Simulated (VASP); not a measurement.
# Be3Rh (I4/mmm) in VASP: single point with r2SCAN

Aim: the single point of Be3Rh with r2SCAN.

Program: VASP 6.6.1. These are calculated values, not measurements. Logs are shortened: lines on timing, memory, paths and dates and some standing lists are left out, and cuts for length are marked.

## 1. The cell of the first run

Symmetry: I4/mmm, No. 139, tetragonal system. The conventional cell has a = 3.233 Å, b = 3.233 Å, c = 7.275 Å, α = 90.00°, β = 90.00°, γ = 90.00°. Within 3.0 Å of Be (site symmetry -4m2) lie 8 Be at 2.29 to 2.43 Å and 4 Rh at 2.43 Å. Be (site symmetry 4/mmm) has 4 Rh at 2.29 Å and 8 Be at 2.43 Å within 3.0 Å. Rh (site symmetry 4/mmm) has 12 Be at 2.29 to 2.43 Å within 3.0 Å.

## 2. Single point, r2SCAN

The input, POSCAR:

```
Be3Rh
1.0
   -1.6163626700      1.6163626700      3.6373516700
    1.6163626700     -1.6163626700      3.6373516700
    1.6163626700      1.6163626700     -3.6373516700
Be Rh
3 1
Direct
    0.7500000000      0.2500000000      0.5000000000
    0.2500000000      0.7500000000      0.5000000000
    0.5000000000      0.5000000000      0.0000000000
    0.0000000000      0.0000000000      0.0000000000
```

The input, INCAR.step1:

```
SYSTEM = Be3Rh
PREC = Accurate
ENCUT = 520
ISMEAR = 0
SIGMA = 0.1
LREAL = .FALSE.
LASPH = .TRUE.
NELM = 60
NBANDS = 18
GGA = PE
ALGO = Normal
EDIFF = 1E-4
LWAVE = .TRUE.
LCHARG = .FALSE.
```

The input, INCAR.step2:

```
SYSTEM = Be3Rh
PREC = Accurate
ENCUT = 520
EDIFF = 1E-6
ISMEAR = 0
SIGMA = 0.1
LREAL = .FALSE.
LASPH = .TRUE.
NELM = 60
ALGO = Normal
ISIF = 2
LWAVE = .FALSE.
LCHARG = .FALSE.
METAGGA = R2SCAN
LMIXTAU = .TRUE.
NBANDS = 18
ISTART = 1
```

The input, KPOINTS:

```
Automatic mesh
0
G
  10 10 10
  0 0 0
```

Potentials or basis: VASP PAW PBE potentials, release 64 (Be, Rh_pv).

Run with:

```bash
> cat potpaw_PBE.64/Be/POTCAR potpaw_PBE.64/Rh_pv/POTCAR > POTCAR
> cp INCAR.step1 INCAR
> mpirun -np 1 vasp_std > vasp.out
> cp INCAR.step2 INCAR
> mpirun -np 1 vasp_std > vasp.out
```

OUTCAR:

```text
SYSTEM = Be3Rh
   PREC = Accurate
   ENCUT = 520
   EDIFF = 1E-6
   ISMEAR = 0
   LREAL = .FALSE.
   LASPH = .TRUE.
   NELM = 60
   ISIF = 2
   METAGGA = R2SCAN
   ISTART = 1

 ion  position               nearest neighbor table
   1  0.750  0.250  0.500-   2 2.29   2 2.29   2 2.29   2 2.29   4 2.43   4 2.43   4 2.43   4 2.43

   2  0.250  0.750  0.500-   1 2.29   1 2.29   1 2.29   1 2.29   4 2.43   4 2.43   4 2.43   4 2.43

   3  0.500  0.500  0.000-   4 2.29   4 2.29   4 2.29   4 2.29
   4  0.000  0.000  0.000-   3 2.29   3 2.29   3 2.29   3 2.29   2 2.43   1 2.43   2 2.43   2 2.43
                             1 2.43   1 2.43   2 2.43   1 2.43

  LATTYP: Found a body centered tetragonal cell.
 ALAT       =     3.2327253400
 C/A-ratio  =     2.2503313999

  Lattice vectors:

 A1 = (  -1.6163626700,   1.6163626700,   3.6373516700)
 A2 = (   1.6163626700,  -1.6163626700,   3.6373516700)
 A3 = (   1.6163626700,   1.6163626700,  -3.6373516700)

Analysis of symmetry for initial positions (statically):
=====================================================================
 Subroutine PRICEL returns:
 Original cell was already a primitive cell.

 Routine SETGRP: Setting up the symmetry group for a
 body centered tetragonal supercell.

 Subroutine GETGRP returns: Found 16 space group operations
 (whereof 16 operations were pure point group operations)
 out of a pool of 16 trial point group operations.

The static configuration has the point symmetry D_4h.

Analysis of symmetry for dynamics (positions and initial velocities):
=====================================================================
 Subroutine PRICEL returns:
 Original cell was already a primitive cell.

 Routine SETGRP: Setting up the symmetry group for a
 body centered tetragonal supercell.

 Subroutine GETGRP returns: Found 16 space group operations
 (whereof 16 operations were pure point group operations)
 out of a pool of 16 trial point group operations.

The dynamic configuration has the point symmetry D_4h.

 Subroutine INISYM returns: Found 16 space group operations
 (whereof 16 operations are pure point group operations),
 and found     1 'primitive' translations

----------------------------------------------------------------------------------------

                                     Primitive cell

  volume of cell :      38.0122

  direct lattice vectors                    reciprocal lattice vectors
    -1.616362670  1.616362670  3.637351670     0.000000000  0.309336518  0.137462650
     1.616362670 -1.616362670  3.637351670     0.309336518  0.000000000  0.137462650
     1.616362670  1.616362670 -3.637351670     0.309336518  0.309336518  0.000000000

  length of vectors
     4.295996245  4.295996245  4.295996245     0.338504153  0.338504153  0.437467899

  position of ions in fractional coordinates (direct lattice)
     0.750000000  0.250000000  0.500000000
     0.250000000  0.750000000  0.500000000
     0.500000000  0.500000000  0.000000000
     0.000000000  0.000000000  0.000000000

  ion indices of the primitive-cell ions
   primitive index   ion index
                 1           1
                 2           2
                 3           3
                 4           4

----------------------------------------------------------------------------------------

 KPOINTS: Automatic mesh

Automatic generation of k-mesh.
 Grid dimensions read from file:
 generate k-points for:   10   10   10

 Generating k-lattice:

  Cartesian coordinates                     Fractional coordinates (reciprocal lattice)
     0.000000000  0.030933652  0.013746265     0.100000000 -0.000000000  0.000000000
     0.030933652  0.000000000  0.013746265    -0.000000000  0.100000000  0.000000000
     0.030933652  0.030933652  0.000000000     0.000000000  0.000000000  0.100000000

  Length of vectors
     0.033850415  0.033850415  0.043746790

  Shift w.r.t. Gamma in fractional coordinates (k-lattice)
     0.000000000  0.000000000  0.000000000

 Subroutine IBZKPT returns following result:
 ===========================================

 Found    102 irreducible k-points:

 Following reciprocal coordinates:
            Coordinates               Weight
  0.000000  0.000000  0.000000      1.000000
  0.100000 -0.000000  0.000000      8.000000
  0.200000 -0.000000  0.000000      8.000000
  0.300000  0.000000 -0.000000      8.000000
  0.400000  0.000000 -0.000000      8.000000
  0.500000  0.000000  0.000000      4.000000
[... 16 lines left out ...]
  0.300000  0.300000 -0.000000      8.000000
  0.400000  0.300000 -0.000000     16.000000
 [... further k-points ...]
   k-points           NKPTS =    102   k-points in BZ     NKDIM =    102   number of bands    NBANDS=     18
   number of dos      NEDOS =    301   number of ions     NIONS =      4
   total plane-waves  NPLWV =  32768
   dimension x,y,z NGX =    32 NGY =   32 NGZ =   32
   dimension x,y,z NGXF=    64 NGYF=   64 NGZF=   64
   ions per type =               3   1
   NGX,Y,Z   is equivalent  to a cutoff of  12.38, 12.38, 12.38 a.u.
   NGXF,Y,Z  is equivalent  to a cutoff of  24.77, 24.77, 24.77 a.u.
 SYSTEM =  Be3Rh
   PREC   = accura    normal or accurate (medium, high low for compatibility)
   ISTART =      1    job   : 0-new  1-cont  2-samecut
   ICHARG =      0    charge: 1-file 2-atom 10-const
   ISPIN  =      1    spin polarized calculation?
   LNONCOLLINEAR =      F non collinear calculations
   LSORBIT =      F    spin-orbit coupling
   LASPH  =      T    aspherical Exc in radial PAW
   ENCUT  =  520.0 eV  38.22 Ry    6.18 a.u.   7.99  7.99  7.99*2*pi/ulx,y,z
   NELM   =     60;   NELMIN=  2; NELMDL=  0     # of ELM steps
   EDIFF  = 0.1E-05   stopping-criterion for ELM
   LREAL  =      F    real-space projection
   EDIFFG = 0.1E-04   stopping-criterion for IOM
   NSW    =      0    number of steps for IOM
   IBRION =     -1    ionic relax: 0-MD 1-quasi-New 2-CG
   NFREE  =      0    steps in history (QN), initial steepest desc. (CG)
   ISIF   =      2    stress and relaxation
   ISYM   =      2    0-nonsym 1-usesym 2-fastsym
   POTIM  = 0.5000    time-step for ionic-motion
   TEBEG  =    0.0;   TEEND  =   0.0 temperature during run
   PSTRESS=    0.0 pullay stress
   NELECT =      21.0000    total number of electrons
   NUPDOWN=      -1.0000    fix difference up-down
   EMIN   =  10.00;   EMAX   =-10.00  energy-range for DOS
   EFERMI =   0.00;   METHOD = LEGACY
   ISMEAR =     0;   SIGMA  =   0.10  broadening in eV -4-tet -1-fermi 0-gaus
   EFERMI_NEDOS =   21; number of points for ismear=-14 and -15
   IALGO  =     38    algorithm
   IMIX   =      4    mixing-type and parameters
     AMIX     =   0.40;   BMIX     =  1.00
     AMIX_MAG =   1.60;   BMIX_MAG =  1.00
  volume/ion in A,a.u.               =       9.50        64.13
  Fermi-wavevector in a.u.,A,eV,Ry     =   1.343302  2.538472 24.551168  1.804460
  Thomas-Fermi vector in A             =   2.471387
   LORBIT       =      0    0 simple, 1 ext, 2 COOP (PROOUT), +10 PAW based schemes
   METAGGA = R2SCAN    functional components
   LHFCALC =     F    Hartree Fock is set to
   AEXX    =    0.0000 exact exchange contribution
   IVDW    =     0    specifies the selected vdW correction
   LEPSILON=     F    determine dielectric tensor
   LRPA    =     F    only Hartree local field effects (RPA)
 non-spin polarized calculation
 Gauss-broadening in eV      SIGMA  =   0.10
  energy-cutoff  :      520.00
  volume of cell :       38.01
 maximum number of plane-waves:      1040
   NGX = 15   NGY = 15   NGZ = 15

 number of electron      21.0000000 magnetization

 Free energy of the ion-electron system (eV)
  ---------------------------------------------------
  ext. energy  EPLUGINS =         0.00000000
  ---------------------------------------------------
  free energy    TOTEN  =       -38.97071998 eV

  energy without entropy =      -38.96556644  energy(sigma->0) =      -38.96814321

 E-fermi :   8.3360     XC(G=0): -12.7001

 val. band max:        8.3348736498   @ k =   0.3000   0.2000   0.1000
 cond. band min:       8.3608650101   @ k =  -0.4000  -0.4000   0.1000
 fundamental gap:      0.0259913604
 Fermi energy:         8.3360129735

 k-point     1 :       0.0000    0.0000    0.0000
  band No.  band energies     occupation
      1     -39.7302      2.00000
      2     -39.7302      2.00000
      3     -39.7085      2.00000
      4      -2.2006      2.00000
      5       3.6756      2.00000
      6       3.9796      2.00000
[... 10 lines left out ...]
     17      17.4454      0.00000
     18      18.6972      0.00000

 k-point     2 :       0.1000   -0.0000    0.0000
  band No.  band energies     occupation
      1     -39.7367      2.00000
      2     -39.7296      2.00000
      3     -39.7080      2.00000
      4      -2.0341      2.00000
      5       3.6924      2.00000
      6       3.9275      2.00000
[... 10 lines left out ...]
     17      17.8312      0.00000
     18      18.6661      0.00000

 k-point     3 :       0.2000   -0.0000    0.0000
  band No.  band energies     occupation
      1     -39.7535      2.00000
      2     -39.7281      2.00000
      3     -39.7069      2.00000
      4      -1.5468      2.00000
      5       3.3518      2.00000
      6       3.6823      2.00000
[... 10 lines left out ...]
     17      18.3952      0.00000
     18      19.5917      0.00000

 k-point     4 :       0.3000    0.0000   -0.0000
  band No.  band energies     occupation
      1     -39.7743      2.00000
      2     -39.7261      2.00000
      3     -39.7056      2.00000
      4      -0.7812      2.00000
      5       2.7488      2.00000
      6       3.4368      2.00000
[... 10 lines left out ...]
     17      18.3525      0.00000
     18      18.7616      0.00000

 k-point     5 :       0.4000    0.0000   -0.0000
  band No.  band energies     occupation
      1     -39.7911      2.00000
      2     -39.7245      2.00000
      3     -39.7045      2.00000
      4       0.1578      2.00000
      5       2.2853      2.00000
      6       2.9674      2.00000
[... 10 lines left out ...]
     17      19.4080      0.00000
     18      19.5460      0.00000

 k-point     6 :       0.5000    0.0000    0.0000
  band No.  band energies     occupation
      1     -39.7975      2.00000
      2     -39.7239      2.00000
      3     -39.7040      2.00000
      4       0.8026      2.00000
      5       1.9571      2.00000
      6       2.6402      2.00000
[... 10 lines left out ...]
     17      19.4728      0.00000
     18      20.7189      0.00000

 k-point     7 :       0.1000    0.1000    0.0000
  band No.  band energies     occupation
      1     -39.7362      2.00000
      2     -39.7360      2.00000
      3     -39.7078      2.00000
      4      -1.8145      2.00000
      5       3.6375      2.00000
      6       3.7532      2.00000
[... 10 lines left out ...]
     17      18.0196      0.00000
     18      18.8091      0.00000

 k-point     8 :       0.2000    0.1000    0.0000
  band No.  band energies     occupation
      1     -39.7530      2.00000
      2     -39.7346      2.00000
      3     -39.7067      2.00000
      4      -1.2807      2.00000
      5       3.1829      2.00000
      6       3.7671      2.00000
[... 10 lines left out ...]
     17      18.6334      0.00000
     18      19.1050      0.00000
[... 229 lines left out ...]
     17      18.8515      0.00000
     18      20.6119      0.00000

 k-point    20 :      -0.4000    0.2000    0.0000
  band No.  band energies     occupation
      1     -39.7892      2.00000
      2     -39.7482      2.00000
      3     -39.7021      2.00000
      4       0.3949      2.00000
      5       2.6039      2.00000
      6       3.5271      2.00000
[... 10 lines left out ...]
     17      20.0519      0.00000
     18      20.6346      0.00000

 k-point    21 :      -0.3000    0.2000    0.0000
  band No.  band energies     occupation
      1     -39.7723      2.00000
      2     -39.7496      2.00000
      3     -39.7032      2.00000
      4      -0.4689      2.00000
      5       3.2027      2.00000
      6       3.9160      2.00000
[... 10 lines left out ...]
     17      19.9135      0.00000
     18      20.5714      0.00000

 k-point    22 :      -0.2000    0.2000    0.0000
  band No.  band energies     occupation
      1     -39.7517      2.00000
      2     -39.7512      2.00000
      3     -39.7047      2.00000
      4      -1.1190      2.00000
      5       3.6797      2.00000
      6       4.0219      2.00000
[... 10 lines left out ...]
     17      19.4285      0.00000
     18      19.7464      0.00000

 k-point    23 :       0.3000    0.3000   -0.0000
  band No.  band energies     occupation
      1     -39.7712      2.00000
      2     -39.7704      2.00000
      3     -39.7024      2.00000
      4       0.8683      2.00000
      5       2.5732      2.00000
      6       3.9887      2.00000
[... 10 lines left out ...]
     17      19.2319      0.00000
     18      19.9195      0.00000

 k-point    24 :       0.4000    0.3000   -0.0000
  band No.  band energies     occupation
      1     -39.7877      2.00000
      2     -39.7694      2.00000
      3     -39.7008      2.00000
      4       1.6920      2.00000
      5       2.1622      2.00000
      6       3.8688      2.00000
[... 10 lines left out ...]
     17      18.5581      0.00000
     18      21.0744      0.00000

 [... further k-points ...]
[... 5 lines left out ...]
  --------------------------------------------------------------------------------------
  -------------------------------------------------------------------------------------
  Total       -0.0813125     -0.0813125     -0.0221654      0.0000000      0.0000000     -0.0000000
  in kB       -3.4272457     -3.4272457     -0.9342497      0.0000000      0.0000000     -0.0000000
  external PRESSURE =      -2.5962470 kB  Pullay stress =       0.0000000 kB

 VOLUME and BASIS-vectors are now :
 -----------------------------------------------------------------------------
  energy-cutoff  :      520.00
  volume of cell :       38.01
      direct lattice vectors                 reciprocal lattice vectors
    -1.616362670  1.616362670  3.637351670     0.000000000  0.309336518  0.137462650
     1.616362670 -1.616362670  3.637351670     0.309336518  0.000000000  0.137462650
     1.616362670  1.616362670 -3.637351670     0.309336518  0.309336518  0.000000000

 POSITION                                       TOTAL-FORCE (eV/Angst)
 -----------------------------------------------------------------------------------
      0.00000      1.61636      1.81868        -0.000000     -0.000000     -0.000000
      1.61636      0.00000      1.81868         0.000000      0.000000     -0.000000
      0.00000      0.00000      3.63735         0.000000     -0.000000      0.000000
      0.00000      0.00000      0.00000         0.000000     -0.000000      0.000000
 -----------------------------------------------------------------------------------
    total drift:                                0.000000     -0.000000     -0.000000

  FREE ENERGIE OF THE ION-ELECTRON SYSTEM (eV)
  ---------------------------------------------------
  free  energy   TOTEN  =       -38.9707199795 eV

  energy  without entropy=      -38.9655664424  energy(sigma->0) =      -38.96814321
```

Wall time 4.9 min (1 thread of Intel Xeon 8259CL, shared host); peak memory 0.23 GiB.

What came out:

```
Free energy            : -38.9707 eV
Pressure               : -0.3 GPa
Band gap on the k mesh : zero (an odd number of electrons rules out a gap without spin polarisation)
```

Caveat: the PAW data sets were made with another functional, which shifts forces and pressure a little.

The gap in the log of VASP goes by the Fermi energy; the results here count the filled bands.